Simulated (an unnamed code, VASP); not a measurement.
**Cross-check of In2Se3 between VASP and the unnamed code**

Aim: how closely do two programs agree when they are given the same cell, functional and k mesh? The structure shown is the start of the unnamed-code relaxation below; VASP solves that cell, so the two are compared at the walk's first step.

Main program and level: unnamed code; plane waves, with VASP 6.6.1 beside it; PBE with D3(BJ).

## (1) Set-up

The cell holds 5 atoms: 3 Se and 2 In. Its edges and angles: a = 3.975 Å, b = 3.977 Å, c = 40.000 Å, α = 90.0°, β = 90.0°, γ = 120.0°. It derives from In2Se3. Vacuum lies along c.

## (2) the unnamed code: relaxation, PBE with D3(BJ)

The unnamed code runs on its default PAW (the set named soft_2) files.

The two programs are compared at the cell with which this relaxation starts, whose forces are those of its first step.

input.yaml reads:

```yaml
crystal:
  lattice:
    - [3.9754087609, 0.0, 0.0]
    - [-1.9893100269, 3.4440312671, 0.0]
    - [0.0, 0.0, 40.0]
  atoms:
    - { symbol: Se, position: [0.3353769, 0.6688157, 0.4201861116] }
    - { symbol: In, position: [0.66842672, 0.33527139, 0.4532370457] }
    - { symbol: Se, position: [0.00267088, 0.00266269, 0.5] }
    - { symbol: In, position: [0.33691503, 0.67005398, 0.5467629543] }
    - { symbol: Se, position: [0.66996486, 0.33650968, 0.5798138884] }
  periodic: [true, true, false]
kpoints:
  mp_grid: { grid: [6, 6, 1] }
hamiltonian:
  xc: pbe
  dispersion: d3bj
scf:
  occupations: { method: fermi_dirac, width: 0.02 }
relax:
  f_tol: 0.01
  max_steps: 100
  cell: {}
output:
  write_density: true
  write_potential: true
  elf: true
  volumetric_format: npy
```

Started as:

```sh
dft run input.yaml --threads 3 --pin off --max-ram 92160MiB --backend cuda --devices 1 --max-vram 13GiB --events-out ev --progress --plain --runs-dir out
```

Numbers of over 12 decimals in the logs are rounded to 6 here.

Log:

```text
GPUs: using 1 of 1 available (devices: 1).
Engine: dft, x86_64-unknown-linux-gnu
Pseudopotentials: kind: paw
Pseudopotential: Se, paw, valence charge 16, recommended cutoff 420 eV (normal), Se.paw
Pseudopotential: In, paw, valence charge 13, recommended cutoff 420 eV (normal), In.paw
Functional definition: PBE
  parameter kappa = 0.804
  parameter beta = 0.066725
  exchange = pbe_x(kappa = kappa, mu = beta*pi^2/3)
  correlation = pbe_c(beta = beta)
device memory: the entry about to start is reckoned to put 4.8 GiB on a device that reports 32.1 GiB free (of which the cap on the GPU budget leaves the run 13.0 GiB)
GPU FFT provider: cuFFT
GPU libraries: cuBLAS 13.8.2, cuFFT 12.4.0, cuSOLVER 12.3.4
Crystal: 5 atoms, lattice volume = 547.657 Å³
Basis set: ecut = 420 eV, 10825 PW (Γ), exchange–correlation on 54×54×540 points (8 copies of the dense FFT grid, shifted against one another)
Bands: 45, of which v1, the nominal top of the filled ones, is band 37 counted from 1 (36 counted from 0)
Symmetry: 2 space group operations
Space group: P-1 (ITA 2), of the structure as read, at distance tolerance 8.2e-5 Å
k-points: 20 of 36
Non-local potential: Se, projectors of the file, l = 0: 2, l = 1: 2, l = 2: 3, l = 3: 1
Non-local potential: In, projectors of the file, l = 0: 2, l = 1: 2, l = 2: 2, l = 3: 2
PAW form: soft (Blöchl's): semilocal exchange-correlation on the pseudo side does not see the compensation charge
PAW one-centre angular grid: Se, 590 points (default); XC on 64 Gauss nodes
PAW one-centre angular grid: In, 590 points (default); XC on 64 Gauss nodes
Initial density: superposition of atomic densities (neutral atoms: chi_scale 0, normalization atom), corrected by the library's trained network
Initial wavefunctions: pseudopotential atomic-orbital guess
GPU buffer pool allocated for 196830 grid points (all kernels)
GPU transforms: local potential and band sums: pruned to the plane-wave sphere, on 27×27×270
Functional: x = pbe(κ = 0.804, μ = 0.219515), c = pbe(β = 0.066725)
SCF iter   1: F=—  HF=-27606.679953 eV  |F-HF|=—  |Δ(HF+E_count)|=         —  Δρ=6.21e-4  dr2=2.60e-3  ethr=1.77e-3  ⟨swp⟩=14.8  Hψ=5217  notcnv=0  defer=2
preconditioner: auto → Resta (q_TF=auto, 1.954 Å⁻¹)  ε∞=1.6  [insulator: Δε(μ)=0.520 eV  Ē_g=13.851 eV  σ=0.020 eV  W_gap=1.00  n_scr=78 (ndim 8)  ℏωp=10.5 eV  f_vac=0.753  D(μ)=0.00/eV (n_scr^D=0)  ε∞_Penn≈1.6  vacuum switching on, ρ_ref=1.4e-2 e/Å³]
SCF iter   2: F=—  HF=-27606.679204 eV  |F-HF|=—  |Δ(HF+E_count)|=   7.48e-4  Δρ=3.06e-4  dr2=5.01e-4  ethr=3.52e-6  ⟨swp⟩=4.1  Hψ=2702  notcnv=0  defer=44
SCF iter   3: F=—  HF=-27606.679662 eV  |F-HF|=—  |Δ(HF+E_count)|=   4.58e-4  Δρ=1.06e-4  dr2=1.84e-4  ethr=6.77e-7  ⟨swp⟩=3.0  Hψ=1807  notcnv=0  defer=44
SCF iter   4: F=—  HF=-27606.679651 eV  |F-HF|=—  |Δ(HF+E_count)|=   1.13e-5  Δρ=5.68e-5  dr2=5.51e-5  ethr=2.48e-7  ⟨swp⟩=3.9  Hψ=2055  notcnv=0  defer=44
SCF iter   5: F=—  HF=-27606.679948 eV  |F-HF|=—  |Δ(HF+E_count)|=   2.97e-4  Δρ=2.55e-5  dr2=7.05e-6  ethr=7.45e-8  ⟨swp⟩=2.4  Hψ=1132  notcnv=0  defer=44
SCF iter   6: F=—  HF=-27606.679951 eV  |F-HF|=—  |Δ(HF+E_count)|=   3.78e-6  Δρ=1.00e-5  dr2=7.16e-7  ethr=9.53e-9  ⟨swp⟩=3.5  Hψ=1422  notcnv=0  defer=44
SCF iter   7: F=-27606.679952 eV  HF=-27606.679952 eV  |F-HF|=8.84e-8  |Δ(HF+E_count)|=   8.45e-7  Δρ=2.74e-6  dr2=4.23e-8  ethr=1.35e-10  ⟨swp⟩=11.1  Hψ=8143  notcnv=0
SCF 1 converged in 7 iterations: F = -27606.679952 eV  dr2 = 4.23e-8
  greatest PAW one-centre occupation: 1.000 electrons in one spin orbital (limit 2), on the Se atom at site 4 (counted from 0), in its partial waves of l = 2
relax step   1: F+E_penalty+E_count = -27606.67995230 eV  Δ(F+E_penalty+E_count) = +0.000e0 eV  max|allowed force component| = 2.096e-1 eV/Å  Δτ_max = 0.0000 Å  P = +0.050 N/m  Ω = 547.657 Å³  fix = [c, alpha, beta]  reactions: c +0.000 N/m; alpha +0.000, beta +0.000 N/m/rad  (7 SCF iters, dr2 threshold 1.00e-7 eV, accepted)
[...]
relax step   4: F+E_penalty+E_count = -27606.68608619 eV  Δ(F+E_penalty+E_count) = -7.140e-5 eV  max|allowed force component| = 6.282e-4 eV/Å  Δτ_max = 0.0020 Å  P = -0.016 N/m  Ω = 544.439 Å³  energy of the carried Pulay correction = +1.519e-4 eV  fix = [c, alpha, beta]  reactions: c +0.000 N/m; alpha -0.000, beta -0.000 N/m/rad  (6 SCF iters, dr2 threshold 6.58e-9 eV, accepted)
[...]
relax step   5: F+E_penalty+E_count = -27606.68592556 eV  Δ(F+E_penalty+E_count) = +1.606e-4 eV  max|allowed force component| = 6.012e-4 eV/Å  Δτ_max = 0.0000 Å  P = -0.016 N/m  Ω = 544.439 Å³  fix = [c, alpha, beta]  reactions: c +0.000 N/m; alpha -0.000, beta -0.000 N/m/rad  stress off target by 1.77e-2 N/m on what of the cell is left free  SCF on the basis re-selected at this cell (its energy is not comparable with the rows above)  (6 SCF iters)
basis re-selected at this cell: Δ(F+E_penalty+E_count) = +1.606e-4 eV, ΔP = +0.000 N/m vs the last step (what re-selecting the basis moved, of the pressure what is left beyond the Pulay correction that the steps carried, after the strain that the cell walked since its last selection, with what the two solves' SCF thresholds leave and, on support functions, any second-order correction that the steps lacked; it is no m [...]
SCF converged after 6 iterations
Free energy (F): -27606.685926 eV
Harris-Foulkes:  -27606.685926 eV  (|F-HF|=1.16e-10)
Internal energy: -27606.685925 eV  (E = F + TS)
E sigma→0 (E₀):  -27606.685925 eV
Entropy (-TS):   -0.000001 eV (-0.000 meV/atom)
Fermi energy:    -5.915788 eV
--- Per-component energies (eV) ---
  E_band       = -2237.990727
  E_kinetic    = 842.083075
  E_local      = -271700.140176  (includes V_loc(G=0)·N_el)
  E_nonlocal   = -1050.810437
  E_hartree    = 135058.855635
  E_xc         = -741.772730
  E_vxc        = -491.448223  (∫ρ·V_xc dr)
  E_paw        = -14047.451387  (= ΣΔE_a)
  E_vpaw       = 44.615363  (= ΣTr[D̂ρ^β])
  E_aug_tail   = -0.001742  (compensation charges beyond the density's cutoff)
  E_ewald      = 124033.941010
  E_disp       = -1.389173  (pairwise vdW)
  E_smearing   = -0.000001  (= −TS)
  E_closure    = -0.000000  (closes the sum)
  Σ components = -27606.685926   (vs F -27606.685926, Δ=0.00e0)
--- Forces (eV/Å), atoms counted from 1 ---
  atom   1  Se     0.00008172     0.00009963     0.00060123
  atom   2  In     0.00012259     0.00011544     0.00038389
  atom   3  Se     0.00000000     0.00000000     0.00000000
  atom   4  In    -0.00012259    -0.00011544    -0.00038389
  atom   5  Se    -0.00008172    -0.00009963    -0.00060123
  max |Σ_I F_I| component: 0.00e0 eV/Å
--- 2D stress c σ (N/m, compression-positive) ---
       -0.014975       0.001175       0.000000
        0.001175      -0.017233       0.000000
        0.000000       0.000000      -0.000000
  P = ½ c Tr σ = -0.0161 N/m
--- Band table (eV; the first three rows and the last of 20) ---
  k-point 0: bands = [... 33 lower, -6.2915, -6.2912, -6.1995, -6.1989, -4.6428, -3.3210, -2.8536, -0.9567, ... 4 higher]
  k-point 1: bands = [... 33 lower, -7.0990, -6.6509, -6.5839, -6.1570, -3.6658, -3.3725, -1.8352, -0.9401, ... 4 higher]
  k-point 2: bands = [... 33 lower, -7.5168, -7.1035, -6.5182, -6.2920, -5.0493, -3.1065, -2.0784, -0.4149, ... 4 higher]
  k-point 19: bands = [... 33 lower, -7.9545, -7.3300, -6.4664, -6.3778, -5.6891, -3.3602, -2.2095, -0.6078, ... 4 higher]
  the weakly bound empty levels are not read free of the cell's end (no_gap_told)
--- Relaxed structure (4 steps of the walk, 3 accepted, 1 SCFs on fresh bases) ---
  F+E_penalty+E_count = -27606.68592556 eV   max|allowed force component| = 6.012e-4 eV/Å   (the final SCF, on the basis selected at the relaxed cell)
  cell:  # Å, volume = 544.4392 Å³
    - [3.964324, 0.000827312, 0]
    - [-1.983046, 3.432954, 0]
    - [0, 0, 40.0]
  atoms:
    - { symbol: Se, position: [0.335921, 0.669266, 0.419575] }
    - { symbol: In, position: [0.669242, 0.335925, 0.453446] }
    - { symbol: Se, position: [0.00267088, 0.00266269, 0.500000] }
    - { symbol: In, position: [0.336099, 0.669400, 0.546554] }
    - { symbol: Se, position: [0.669421, 0.336059, 0.580425] }
```

It took 40 s on 1 × NVIDIA H100 80GB HBM3 (shared by up to 6 runs) with 3 threads of AMD EPYC 7R13 (Zen 3), shared host; peak memory 1.1 GiB.

## (3) VASP: single point, PBE with D3(BJ), start cell

The same cell, functional, mesh and smearing now go to VASP, with its own data sets.

Lines of VASP's logs that name or quote its potential files are left out.

INCAR reads:

```
SYSTEM = In2Se3
PREC = Accurate
ENCUT = 400
EDIFF = 1E-06
NELM = 120
ISMEAR = -1
SIGMA = 0.02
LREAL = .FALSE.
ALGO = Normal
GGA = PE
IVDW = 12
NBANDS = 28
LORBIT = 11
LWAVE = .FALSE.
LCHARG = .FALSE.
ISIF = 2
LDIPOL = .TRUE.
IDIPOL = 3
DIPOL = 0.5 0.5 0.5
LVHAR = .TRUE.
LASPH = .TRUE.
GGA_COMPAT = .FALSE.
EFERMI = MIDGAP
NELMDL = -8
KPAR = 2
```

POSCAR reads:

```
In2Se3
1.0
    3.9754090000      0.0000000000      0.0000000000
   -1.9893100000      3.4440310000      0.0000000000
    0.0000000000      0.0000000000     40.0000000000
Se In
3 2
Direct
    0.3353768777      0.6688156988      0.4201861000
    0.0026709154      0.0026627229      0.5000000000
    0.6699649532      0.3365097469      0.5798139000
    0.6684267440      0.3352713724      0.4532370500
    0.3369150868      0.6700540733      0.5467629500
```

KPOINTS reads:

```
Automatic mesh
0
Gamma
6 6 1
0 0 0
```

The projector-augmented-wave data sets are Se and In_d (PBE family, release 64).

Started as:

```sh
mpirun -np 2 vasp_std
```

Log:

```text
[banner, memory and clock lines left out]
running    2 mpi-ranks, on    1 nodes
 distrk:  each k-point on    1 cores,    2 groups
 distr:  one band on    1 cores,    1 groups

 POSCAR found type information on POSCAR SeIn
 POSCAR found :  2 types and       5 ions
 LDA part: xc-table for (Slater+PW92), standard interpolation
 POSCAR, INCAR and KPOINTS ok, starting setup
 FFT: planning ... GRIDC
 FFT: planning ... GRID_SOFT
 FFT: planning ... GRID
 WAVECAR not read
 entering main loop
       N       E                     dE             d eps       ncg     rms          rms(c)
DAV:   1     0.325775733310E+03    0.32578E+03   -0.15046E+04  1328   0.975E+02
DAV:   2     0.205750872971E+02   -0.30520E+03   -0.30146E+03  1500   0.269E+02
DAV:   3    -0.172335967747E+02   -0.37809E+02   -0.37506E+02  1384   0.117E+02
DAV:   4    -0.186776916335E+02   -0.14441E+01   -0.14416E+01  1396   0.282E+01
DAV:   5    -0.187186083356E+02   -0.40917E-01   -0.40909E-01  1584   0.443E+00
DAV:   6    -0.187200315430E+02   -0.14232E-02   -0.14232E-02  1736   0.693E-01
DAV:   7    -0.187200556616E+02   -0.24119E-04   -0.24118E-04  1752   0.819E-02
DAV:   8    -0.187200561651E+02   -0.50349E-06   -0.50350E-06  1540   0.118E-02    0.716E+00
DAV:   9    -0.180309906869E+02    0.68907E+00   -0.14054E+00  1532   0.219E+01    0.433E+00
DAV:  10    -0.180015218818E+02    0.29469E-01   -0.76019E-01  1676   0.680E+00    0.981E-01
DAV:  11    -0.179920668593E+02    0.94550E-02   -0.90216E-02  1700   0.353E+00    0.654E-01
DAV:  12    -0.179927668877E+02   -0.70003E-03   -0.89845E-03  1308   0.454E-01    0.192E-01
DAV:  13    -0.179926693525E+02    0.97535E-04   -0.10519E-03  1556   0.427E-01    0.651E-02
DAV:  14    -0.179926566748E+02    0.12678E-04   -0.25519E-04  1640   0.113E-01    0.247E-02
[...]
DAV:  18    -0.179928456588E+02   -0.83795E-04   -0.69554E-06  1032   0.844E-03    0.346E-03
DAV:  19    -0.179929148763E+02   -0.69217E-04   -0.42528E-06  1028   0.103E-02    0.246E-03
DAV:  20    -0.179929273494E+02   -0.12473E-04   -0.57113E-07   980   0.550E-03    0.151E-03
DAV:  21    -0.179929440088E+02   -0.16659E-04   -0.41330E-07   860   0.266E-03    0.883E-04
DAV:  22    -0.179929576774E+02   -0.13669E-04   -0.24487E-07   892   0.193E-03    0.822E-04
DAV:  23    -0.179929611146E+02   -0.34372E-05   -0.28460E-08   816   0.115E-03    0.416E-04
DAV:  24    -0.179929670546E+02   -0.59401E-05   -0.16538E-07   788   0.110E-03    0.463E-04
DAV:  25    -0.179929674204E+02   -0.36576E-06   -0.12474E-08   796   0.651E-04
   1 F= -.19377439E+02 E0= -.19377439E+02  d E =-.336629E-06
```

From OUTCAR (step 3):

```text
ion  position               nearest neighbor table
   1  0.335  0.669  0.420-   4 2.65   4 2.65   4 2.65
   2  0.003  0.003  0.500-   5 2.96   4 2.96   4 2.96   5 2.96   5 2.96   4 2.96
   3  0.670  0.337  0.580-   5 2.65   5 2.65   5 2.65
   4  0.668  0.335  0.453-   1 2.65   1 2.65   1 2.65   2 2.96   2 2.96   2 2.96
   5  0.337  0.670  0.547-   3 2.65   3 2.65   3 2.65   2 2.96   2 2.96   2 2.96

  LATTYP: Found a simple monoclinic cell.
 ALAT       =     3.9754090000
 B/A-ratio  =    10.0618577862
 C/A-ratio  =     1.0000652366
 COS(beta)  =    -0.4995635524

 Subroutine GETGRP returns: Found  2 space group operations
 (whereof  1 operations were pure point group operations)

The static configuration has the point symmetry C_1 .
 The point group associated with its full space group is S_2 .

 Found     20 irreducible k-points:

   k-points           NKPTS =     20   k-points in BZ     NKDIM =     20   number of bands    NBANDS=     28

   dimension x,y,z NGX =    28 NGY =   28 NGZ =  270
   dimension x,y,z NGXF=    56 NGYF=   56 NGZF=  540

   ENCUT  =  400.0 eV  29.40 Ry    5.42 a.u.   6.48  6.49 65.23*2*pi/ulx,y,z

   NELECT =      44.0000    total number of electrons

 k-points in reciprocal lattice and weights: Automatic mesh
   0.00000000  0.00000000  0.00000000       0.028
   0.16666667 -0.00000000  0.00000000       0.056
   0.33333333  0.00000000  0.00000000       0.056
   0.50000000  0.00000000  0.00000000       0.028
   0.00000000  0.16666667  0.00000000       0.056
   0.16666667  0.16666667  0.00000000       0.056
   0.33333333  0.16666667  0.00000000       0.056
   0.50000000  0.16666667  0.00000000       0.056
  -0.33333333  0.16666667  0.00000000       0.056
[...]
0.33333333  0.50000000  0.00000000       0.056
   0.50000000  0.50000000  0.00000000       0.028

 dipolmoment           0.000000      0.000000     -0.000000 electrons x Angstroem

 average (electrostatic) potential at core
       1 -60.9536       2 -61.1066       3 -60.9536       4-104.4039       5-104.4039

 E-fermi :  -3.5355

 k-point     1 :       0.0000    0.0000    0.0000
  band No.  band energies     occupation
    ...
     18      -4.2187      2.00000
     19      -3.9989      2.00000
     20      -3.9942      2.00000
     21      -3.8823      2.00000
     22      -3.8772      2.00000
     23      -2.2772      0.00000
     24      -1.0258      0.00000
     25      -0.5038      0.00000
     26       1.3841      0.00000
     27       1.3880      0.00000
    ...

 k-point     2 :       0.1667   -0.0000    0.0000
  band No.  band energies     occupation
    ...
     18      -4.7976      2.00000
     19      -4.6944      2.00000
     20      -4.2929      2.00000
     21      -4.2328      2.00000
     22      -3.8014      2.00000
     23      -1.2756      0.00000
     24      -1.0348      0.00000
     25       0.4897      0.00000
     26       1.3920      0.00000
     27       1.6724      0.00000
    ...

 k-point     3 :       0.3333    0.0000    0.0000
  band No.  band energies     occupation
    ...
     18      -5.4939      2.00000
     19      -5.1084      2.00000
     20      -4.8152      2.00000
     21      -4.1148      2.00000
     22      -3.9226      2.00000
     23      -2.6528      0.00000
     24      -0.7467      0.00000
     25       0.2862      0.00000
     26       1.9652      0.00000
     27       2.1691      0.00000
    ...

 Edisp (eV)   -1.38447

  Total       0.06100     0.05664     0.33482     0.00641    -0.00315    -0.00273
  in kB       0.17845     0.16571     0.97951     0.01876    -0.00920    -0.00800
  external pressure =        0.44 kB  Pullay stress =        0.00 kB

  energy-cutoff  :      400.00
  volume of cell :      547.66
      direct lattice vectors                 reciprocal lattice vectors
     3.975409000  0.000000000  0.000000000     0.251546445  0.145295980  0.000000000
    -1.989310000  3.444031000  0.000000000     0.000000000  0.290357433  0.000000000
     0.000000000  0.000000000 40.000000000     0.000000000  0.000000000  0.025000000

 POSITION                                       TOTAL-FORCE (eV/Angst)
 -----------------------------------------------------------------------------------
      0.00278      2.30342     16.80744        -0.001293     -0.001613     -0.181424
      0.00532      0.00917     20.00000        -0.000000      0.000000      0.000000
      1.99396      1.15895     23.19256         0.001293      0.001613      0.181424
      1.99031      1.15468     18.12948         0.002944      0.003657      0.205572
      0.00643      2.30769     21.87052        -0.002944     -0.003657     -0.205572
 -----------------------------------------------------------------------------------
    total drift:                                0.000013      0.000082     -0.000002

  FREE ENERGIE OF THE ION-ELECTRON SYSTEM (eV)
  ---------------------------------------------------
  free  energy   TOTEN  =       -19.3774394943 eV

  energy  without entropy=      -19.3774391576  energy(sigma->0) =      -19.37743933

 vacuum level on the upper side and lower side of the slab         2.360         2.360

 total charge
# of ion       s       p       d       tot
------------------------------------------
    1        1.472   2.345   0.022   3.839
    2        1.468   2.341   0.019   3.828
    3        1.472   2.345   0.022   3.839
    4        0.780   0.597   9.921  11.298
    5        0.780   0.597   9.921  11.298
--------------------------------------------------
tot          5.972   8.224  19.905  34.101

[... 3 further parts left out ...]
```

## (4) Side by side

Known differences besides the potentials themselves: the unnamed code cuts the interaction across the vacuum, VASP repeats the sheet with a dipole correction (LDIPOL); the data sets hold 74 valence electrons in the unnamed code (on its default PAW (the set named soft_2) files) and 44 in VASP; the cutoff is 420 eV in the unnamed code and 400 eV in VASP. Total energies have different zeros and are not compared.

Forces (eV/Å; atoms numbered as in POSCAR):

```csv
atom,"unnamed code x, y, z","VASP x, y, z"
Se1,"-0.001, -0.002, -0.175","-0.001, -0.002, -0.181"
Se2,"0.000, 0.000, 0.000","0.000, 0.000, 0.000"
Se3,"0.001, 0.002, 0.175","0.001, 0.002, 0.181"
In4,"0.003, 0.004, 0.210","0.003, 0.004, 0.206"
In5,"-0.003, -0.004, -0.210","-0.003, -0.004, -0.206"
```

The forces differ by 2.7 meV/Å r.m.s., which is 2.7 % of the r.m.s. force of 0.100 eV/Å (both taken over all components). Where the cell holds vacuum, a pressure given here is an average over it and none of the material.

## (5) Results

- r.m.s. force difference (single point, PBE with D3(BJ), start cell): 2.7 meV/Å

What this shows: The r.m.s. force difference is 2.7 meV/Å (single point, PBE with D3(BJ), start cell), within the 12 meV/Å picked in this series as the mark of a large difference. The data sets hold unlike numbers of valence electrons (74 in the unnamed code and 44 in VASP), so part of the differences may come from the potentials. Such differences can come from data sets, numerical settings and the points named under the comparisons, not from the functional's error against experiment.

[Lines on the potential files, build, host, timing and source positions are cut from VASP's logs without a mark.]

[Logs are printed without paths, hosts, clocks, repeated set-up lines and the standing remarks that a program may print on its own settings, such as how far it seeks lower states.]

[Hosts, paths, dates, database ids (printed as entryN), source tags and the programs' standing remarks are cut or masked in the printed files.]

[VASP runs that did not converge can be left out without a line of their own.]
